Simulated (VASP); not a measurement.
# Li12V4O15 (a cell with a defect) (V_O2) in VASP: a series of runs

The runs below take Li12V4O15 (a cell with a defect) (V_O2) through single point, with LDA.

Everything below comes from runs of VASP 6.6.1. Logs are shortened: lines on timing, memory, paths and dates and some standing lists are left out, and cuts for length are marked.

### Step 1. The cell of the first run

The cell holds a defect, 31 atoms: a = 7.181 Å, b = 7.841 Å, c = 8.166 Å, α = 53.26°, β = 61.05°, γ = 65.69°.

### Step 2. Single point, LDA, collinear spin

The input, INCAR:

```
SYSTEM = Li12V4O15
ALGO = Normal
EDIFF = 1E-6
ENCUT = 520
GGA = CA
ISIF = 2
ISMEAR = -1
ISPIN = 2
LASPH = .True.
LCHARG = .True.
LELF = .True.
LMAXMIX = 4
LORBIT = 11
LREAL = Auto
LVHAR = .True.
LWAVE = .False.
MAGMOM = 0 0 0 0 0 0 0 0 0 0 0 0 0.01 0.01 0.45 0.01 0 0 0 0 0 0 0 -0.02 -0.02 0 0 0 0 -0.03 0
NBANDS = 114
NELECT = 177.0
NELM = 150
NUPDOWN = 1.0
PREC = Accurate
SIGMA = 0.01
```

The input, KPOINTS:

```
k-points
0
Gamma
  1 1 1
  0 0 0
```

The input, POSCAR:

```
Li12V4O15
1.0
    0.0000000000      5.3281041000      4.8145778200
    6.1884963900      0.0000000000      4.8145778200
    6.1884963900      5.3281041000      0.0000000000
Li V O
12 4 15
Direct
    0.2140149279      0.7909018682      0.4553387958
    0.7125305871      0.2966309868      0.9502200410
    0.2958581012      0.2164471630      0.0294608607
    0.8110743645      0.6759183554      0.5442227751
    0.0398339232      0.4724347054      0.2854607474
    0.5293319177      0.9576625789      0.8260025781
    0.4574618480      0.5517434991      0.2052746286
    0.9583392355      0.0465547351      0.7110140696
    0.3296729314      0.6581849560      0.8437219410
    0.8949215333      0.2181092828      0.2837818757
    0.1658023998      0.3390768078      0.6637806446
    0.6667224613      0.8381353594      0.1628936035
    0.0792737640      0.9182658416      0.0861747979
    0.5818172411      0.4157034530      0.5836486245
    0.3944594110      0.1005412116      0.4013997639
    0.9063010065      0.5851780079      0.9167496128
    0.1031456590      0.0071961119      0.2202428252
    0.5931428536      0.5094878955      0.7206358879
    0.4059621227      0.2383415391      0.7573264520
    0.8997378549      0.7445807933      0.2635472919
    0.3213682178      0.7812802909      0.9923762853
    0.8286714441      0.2816262731      0.4947029954
    0.0041857993      0.6024501148      0.6722399921
    0.5061364618      0.1054880095      0.1644477189
    0.2741395126      0.3375056693      0.3964334604
    0.7769487233      0.8296598154      0.8995378649
    0.1067875210      0.4762378812      0.0256701584
    0.4875210755      0.6229711874      0.3767020266
    0.9852736105      0.1252312901      0.8789319676
    0.2434273840      0.9070701929      0.5948456304
    0.7290536128      0.4093288269      0.0925975089
```

Potentials or basis: VASP PAW LDA potentials, release 64 (Li_sv, V_sv, O).

Command:

```
$ cat potpaw_LDA.64/Li_sv/POTCAR potpaw_LDA.64/V_sv/POTCAR potpaw_LDA.64/O/POTCAR > POTCAR
$ mpirun -np 1 vasp_gam > vasp.out
```

OUTCAR:

```text
SYSTEM = Li12V4O15
   EDIFF = 1E-6
   ENCUT = 520
   GGA = CA
   ISIF = 2
   ISMEAR = -1
   ISPIN = 2
   LASPH = .True.
   LORBIT = 11
   LREAL = Auto
   NELECT = 177.0
   NELM = 150
   NUPDOWN = 1.0
   PREC = Accurate

 ion  position               nearest neighbor table
   1  0.214  0.791  0.455-  28 1.91  17 1.92  23 1.93  30 1.95
   2  0.713  0.297  0.950-  31 1.90  29 1.91  18 1.92  24 1.92
   3  0.296  0.216  0.029-  19 1.88  24 1.91  27 1.92  17 1.94
   4  0.811  0.676  0.544-  20 1.83  23 1.84  18 1.86
   5  0.040  0.472  0.285-  20 1.88  25 1.91  27 1.92  22 1.94
   6  0.529  0.958  0.826-  19 1.83  26 1.84  21 1.86
   7  0.457  0.552  0.205-  31 1.90  28 1.91  21 1.92  25 1.92
   8  0.958  0.047  0.711-  29 1.91  22 1.92  26 1.93  30 1.95
   9  0.330  0.658  0.844-  21 1.92  18 1.92  30 1.95  27 1.96
  10  0.895  0.218  0.284-  22 1.87  17 1.87  31 1.91  27 2.28  16 2.63
  11  0.166  0.339  0.664-  19 1.90  29 1.91  23 1.93  25 1.94
  12  0.667  0.838  0.163-  20 1.90  28 1.91  26 1.93  24 1.94
  13  0.079  0.918  0.086-  29 1.69  20 1.70  17 1.71  21 1.71
  14  0.582  0.416  0.584-  28 1.69  19 1.70  22 1.71  18 1.71
  15  0.394  0.101  0.401-  30 1.67  24 1.68  25 1.68
  16  0.906  0.585  0.917-  31 1.70  26 1.70  23 1.70  27 1.71  10 2.63
  17  0.103  0.007  0.220-  13 1.71  10 1.87   1 1.92   3 1.94
  18  0.593  0.509  0.721-  14 1.71   4 1.86   2 1.92   9 1.92
  19  0.406  0.238  0.757-  14 1.70   6 1.83   3 1.88  11 1.90
  20  0.900  0.745  0.264-  13 1.70   4 1.83   5 1.88  12 1.90
  21  0.321  0.781  0.992-  13 1.71   6 1.86   7 1.92   9 1.92
  22  0.829  0.282  0.495-  14 1.71  10 1.87   8 1.92   5 1.94
  23  0.004  0.602  0.672-  16 1.70   4 1.84   1 1.93  11 1.93
  24  0.506  0.105  0.164-  15 1.68   3 1.91   2 1.92  12 1.94
  25  0.274  0.338  0.396-  15 1.68   5 1.91   7 1.92  11 1.94
  26  0.777  0.830  0.900-  16 1.70   6 1.84   8 1.93  12 1.93
  27  0.107  0.476  0.026-  16 1.71   5 1.92   3 1.92   9 1.96  10 2.28
  28  0.488  0.623  0.377-  14 1.69  12 1.91   7 1.91   1 1.91
  29  0.985  0.125  0.879-  13 1.69  11 1.91   2 1.91   8 1.91
  30  0.243  0.907  0.595-  15 1.67   9 1.95   8 1.95   1 1.95
  31  0.729  0.409  0.093-  16 1.70   2 1.90   7 1.90  10 1.91

  LATTYP: Found a face centered orthorhombic cell.
 ALAT       =     9.6291556400
 B/A-ratio  =     1.1066607082
 C/A-ratio  =     1.2853663647

  Lattice vectors:

 A1 = (   6.1884963900,  -5.3281041000,   0.0000000000)
 A2 = (   6.1884963900,   0.0000000000,   4.8145778200)
 A3 = (   0.0000000000,  -5.3281041000,   4.8145778200)

Analysis of symmetry for initial positions (statically):
=====================================================================
 Subroutine PRICEL returns:
 Original cell was already a primitive cell.

 Routine SETGRP: Setting up the symmetry group for a
 face centered orthorhombic supercell.

 Subroutine GETGRP returns: Found  1 space group operations
 (whereof  1 operations were pure point group operations)
 out of a pool of  8 trial point group operations.

The static configuration has the point symmetry C_1 .

Analysis of symmetry for dynamics (positions and initial velocities):
=====================================================================
 Subroutine PRICEL returns:
 Original cell was already a primitive cell.

 Routine SETGRP: Setting up the symmetry group for a
 face centered orthorhombic supercell.

 Subroutine GETGRP returns: Found  1 space group operations
 (whereof  1 operations were pure point group operations)
 out of a pool of  8 trial point group operations.

The dynamic configuration has the point symmetry C_1 .

Analysis of structural, dynamic, and magnetic symmetry:
=====================================================================
 Subroutine PRICEL returns:
 Original cell was already a primitive cell.

 Routine SETGRP: Setting up the symmetry group for a
 face centered orthorhombic supercell.

 Subroutine GETGRP returns: Found  1 space group operations
 (whereof  1 operations were pure point group operations)
 out of a pool of  8 trial point group operations.

The overall configuration has the point symmetry C_1 .

 Subroutine INISYM returns: Found  1 space group operations
[... 115 lines left out ...]
   total plane-waves  NPLWV = 207360
   dimension x,y,z NGX =    54 NGY =   60 NGZ =   64
   dimension x,y,z NGXF=   108 NGYF=  120 NGZF=  128
   ions per type =              12   4  15
   NGX,Y,Z   is equivalent  to a cutoff of  12.50, 12.72, 13.03 a.u.
   NGXF,Y,Z  is equivalent  to a cutoff of  25.00, 25.44, 26.06 a.u.
 SYSTEM =  Li12V4O15
   PREC   = accura    normal or accurate (medium, high low for compatibility)
   ISTART =      0    job   : 0-new  1-cont  2-samecut
   ICHARG =      2    charge: 1-file 2-atom 10-const
   ISPIN  =      2    spin polarized calculation?
   LNONCOLLINEAR =      F non collinear calculations
   LSORBIT =      F    spin-orbit coupling
   LASPH  =      T    aspherical Exc in radial PAW
   ENCUT  =  520.0 eV  38.22 Ry    6.18 a.u.  13.35 14.58 15.18*2*pi/ulx,y,z
   NELM   =    150;   NELMIN=  2; NELMDL= -5     # of ELM steps
   EDIFF  = 0.1E-05   stopping-criterion for ELM
   LREAL  =      T    real-space projection
   EDIFFG = 0.1E-04   stopping-criterion for IOM
   NSW    =      0    number of steps for IOM
   IBRION =     -1    ionic relax: 0-MD 1-quasi-New 2-CG
   NFREE  =      0    steps in history (QN), initial steepest desc. (CG)
   ISIF   =      2    stress and relaxation
   ISYM   =      2    0-nonsym 1-usesym 2-fastsym
   POTIM  = 0.5000    time-step for ionic-motion
   TEBEG  =    0.0;   TEEND  =   0.0 temperature during run
   PSTRESS=    0.0 pullay stress
   NELECT =     177.0000    total number of electrons
   NUPDOWN=       1.0000    fix difference up-down
   EMIN   =  10.00;   EMAX   =-10.00  energy-range for DOS
   EFERMI =   0.00;   METHOD = LEGACY
   ISMEAR =    -1;   SIGMA  =   0.01  broadening in eV -4-tet -1-fermi 0-gaus
   EFERMI_NEDOS =   21; number of points for ismear=-14 and -15
   IALGO  =     38    algorithm
   IMIX   =      4    mixing-type and parameters
     AMIX     =   0.40;   BMIX     =  1.00
     AMIX_MAG =   1.60;   BMIX_MAG =  1.00
  volume/ion in A,a.u.               =      10.24        69.12
  Fermi-wavevector in a.u.,A,eV,Ry     =   1.347361  2.546143 24.699759  1.815381
  Thomas-Fermi vector in A             =   2.475118
   LORBIT       =     11    0 simple, 1 ext, 2 COOP (PROOUT), +10 PAW based schemes
   GGA     = CA    functional components
   LHFCALC =     F    Hartree Fock is set to
   AEXX    =    0.0000 exact exchange contribution
   IVDW    =     0    specifies the selected vdW correction
   LEPSILON=     F    determine dielectric tensor
   LRPA    =     F    only Hartree local field effects (RPA)
 spin polarized calculation
  energy-cutoff  :      520.00
  volume of cell :      317.50
 maximum number of plane-waves:      4283
 NGX is ok and might be reduce to    54
   NGX = 27   NGY = 29   NGZ = 31

 number of electron     176.9999998 magnetization       1.0000062

 Free energy of the ion-electron system (eV)
  ---------------------------------------------------
  ext. energy  EPLUGINS =         0.00000000
  ---------------------------------------------------
  free energy    TOTEN  =      -225.36984775 eV

  energy without entropy =     -225.36984775  energy(sigma->0) =     -225.36984775

 E-fermi :   0.8852     XC(G=0): -10.2437

 val. band max:        2.6899320309   @ k =   0.0000   0.0000   0.0000
 cond. band min:       3.6639895296   @ k =   0.0000   0.0000   0.0000
 fundamental gap:      0.9740574987
 Fermi energy:         2.9953143792

 spin component 1

 k-point     1 :       0.0000    0.0000    0.0000
  band No.  band energies     occupation
      1     -61.7873      1.00000
      2     -61.6936      1.00000
      3     -61.5817      1.00000
      4     -61.5816      1.00000
      5     -40.3025      1.00000
      6     -40.3017      1.00000
[... 92 lines left out ...]
     99       5.8872      0.00000
    100       5.8879      0.00000
 Fermi energy:         0.8852495866

 spin component 2

 k-point     1 :       0.0000    0.0000    0.0000
  band No.  band energies     occupation
      1     -61.6846      1.00000
      2     -61.5750      1.00000
      3     -61.5749      1.00000
      4     -61.2222      1.00000
      5     -40.2979      1.00000
      6     -40.2971      1.00000
[... 92 lines left out ...]
     99       6.0062      0.00000
    100       6.0375      0.00000
 [bands above 100 left out]

------------------------ aborting loop because EDIFF is reached ----------------------------------------

  FORCE on cell =-STRESS in cart. coord.  units (eV):
  Direction    XX          YY          ZZ          XY          YZ          ZX
  --------------------------------------------------------------------------------------
  -------------------------------------------------------------------------------------
  Total       -2.4998939     -2.0812413     -1.9762873      0.0042218     -0.1432515     -0.0069865
  in kB      -12.6149667    -10.5023618     -9.9727429      0.0213043     -0.7228756     -0.0352551
  external PRESSURE =     -11.0300238 kB  Pullay stress =       0.0000000 kB

 VOLUME and BASIS-vectors are now :
 -----------------------------------------------------------------------------
  energy-cutoff  :      520.00
  volume of cell :      317.50
      direct lattice vectors                 reciprocal lattice vectors
     0.000000000  5.328104100  4.814577820    -0.080795070  0.093842010  0.103851266
     6.188496390  0.000000000  4.814577820     0.080795070 -0.093842010  0.103851266
     6.188496390  5.328104100  0.000000000     0.080795070  0.093842010 -0.103851266

 POSITION                                       TOTAL-FORCE (eV/Angst)
 -----------------------------------------------------------------------------------
      7.71236      3.56639      4.83825         0.001737     -0.001120      0.000632
      7.71613      8.85931      4.85869        -0.007930     -0.004945     -0.003308
      1.52180      1.73333      2.46653         0.002024      0.007840      0.004482
      7.55084      7.22116      7.15924         0.006811     -0.001801      0.002043
      4.69023      1.73320      2.46636        -0.002835      0.007654      0.002352
     11.03821      7.22136      7.15925        -0.005539     -0.003503      0.000066
[... 23 lines left out ...]
      9.29460      4.46641      5.53916        -0.001175      0.043846     -0.309259
      3.10617      4.37784      5.48083        -0.001742     -0.003275     -0.257818
 -----------------------------------------------------------------------------------
    total drift:                               -0.003069      0.005320     -0.020113

  FREE ENERGIE OF THE ION-ELECTRON SYSTEM (eV)
  ---------------------------------------------------
  free  energy   TOTEN  =      -225.3698477456 eV

  energy  without entropy=     -225.3698477456  energy(sigma->0) =     -225.36984775

 total charge

# of ion       s       p       d       tot
------------------------------------------
    1        2.027   0.089   0.000   2.115
    2        2.029   0.093   0.000   2.122
    3        2.029   0.094   0.000   2.123
    4        2.031   0.096   0.000   2.127
    5        2.029   0.094   0.000   2.123
    6        2.031   0.096   0.000   2.127
[... 23 lines left out ...]
   30        1.567   3.452   0.000   5.019
   31        1.563   3.466   0.000   5.029
--------------------------------------------------
tot         57.480  78.995  13.375 149.851

 magnetization (x)

# of ion       s       p       d       tot
------------------------------------------
    1       -0.000   0.000   0.000  -0.000
    2       -0.000  -0.000   0.000  -0.000
    3       -0.000  -0.000   0.000  -0.000
    4        0.001   0.001   0.000   0.002
    5       -0.000  -0.000   0.000  -0.000
    6        0.001   0.001   0.000   0.002
[... 23 lines left out ...]
   30        0.000  -0.025   0.000  -0.025
   31        0.001   0.003   0.000   0.004
--------------------------------------------------
tot          0.085  -0.027   0.592   0.651
```

It took 4.1 min on 1 thread of Intel Xeon Platinum 8488C (Sapphire Rapids), shared host; peak memory 0.4 GiB.

What came out:

```yaml
Free_energy: -225.3698 eV
Largest_force: 0.312 eV/Å
Net_moment: 1.00 μB per cell
Site_moments: Li -0.00, +0.00; V +0.01, +0.66; O +0.00, -0.00, -0.02, -0.03 μB
Valence_electrons_inside_the_program's_atomic_spheres: Li 2.12, 2.13, 2.11; V 12.26, 12.11, 12.27; O 5.03, 5.05, 5.04, 5.02
```

Forces in eV/Å, atoms in the order of the input:
```
Li   0.002 -0.001  0.001
Li  -0.008 -0.005 -0.003
Li   0.002  0.008  0.004
Li   0.007 -0.002  0.002
Li  -0.003  0.008  0.002
Li  -0.006 -0.004  0.000
Li   0.006 -0.004  0.000
Li   0.000  0.002  0.003
Li  -0.001  0.003  0.003
Li   0.000  0.009 -0.007
Li  -0.002 -0.010  0.005
Li   0.000 -0.010  0.003
V    0.003  0.030  0.021
V    0.002  0.017  0.021
V    0.001  0.211  0.119
V   -0.001 -0.012  0.037
O    0.191  0.115  0.073
O    0.199  0.102  0.063
O   -0.003 -0.006 -0.243
O    0.003 -0.007 -0.238
O   -0.198  0.100  0.062
O   -0.189  0.115  0.074
O   -0.197 -0.105  0.076
O   -0.253 -0.120  0.096
O    0.251 -0.114  0.093
O    0.197 -0.107  0.079
O   -0.001  0.228  0.063
O   -0.003 -0.243  0.078
O    0.004 -0.240  0.079
O   -0.001  0.044 -0.309
O   -0.002 -0.003 -0.258
```

Caveat: the k points lie up to 1.02 Å⁻¹ apart; the cell carries a net charge on a neutralising background, which shifts energy and pressure; the cell is charged against a uniform background, so pressure and absolute levels hang on convention; the cutoff is under 1.25 times the usual one of these potentials, so pressure, stress and relaxed cells hold a basis-set (Pulay) error; the total moment is fixed, so each spin has its own Fermi level.

[end of part 1 of 2]
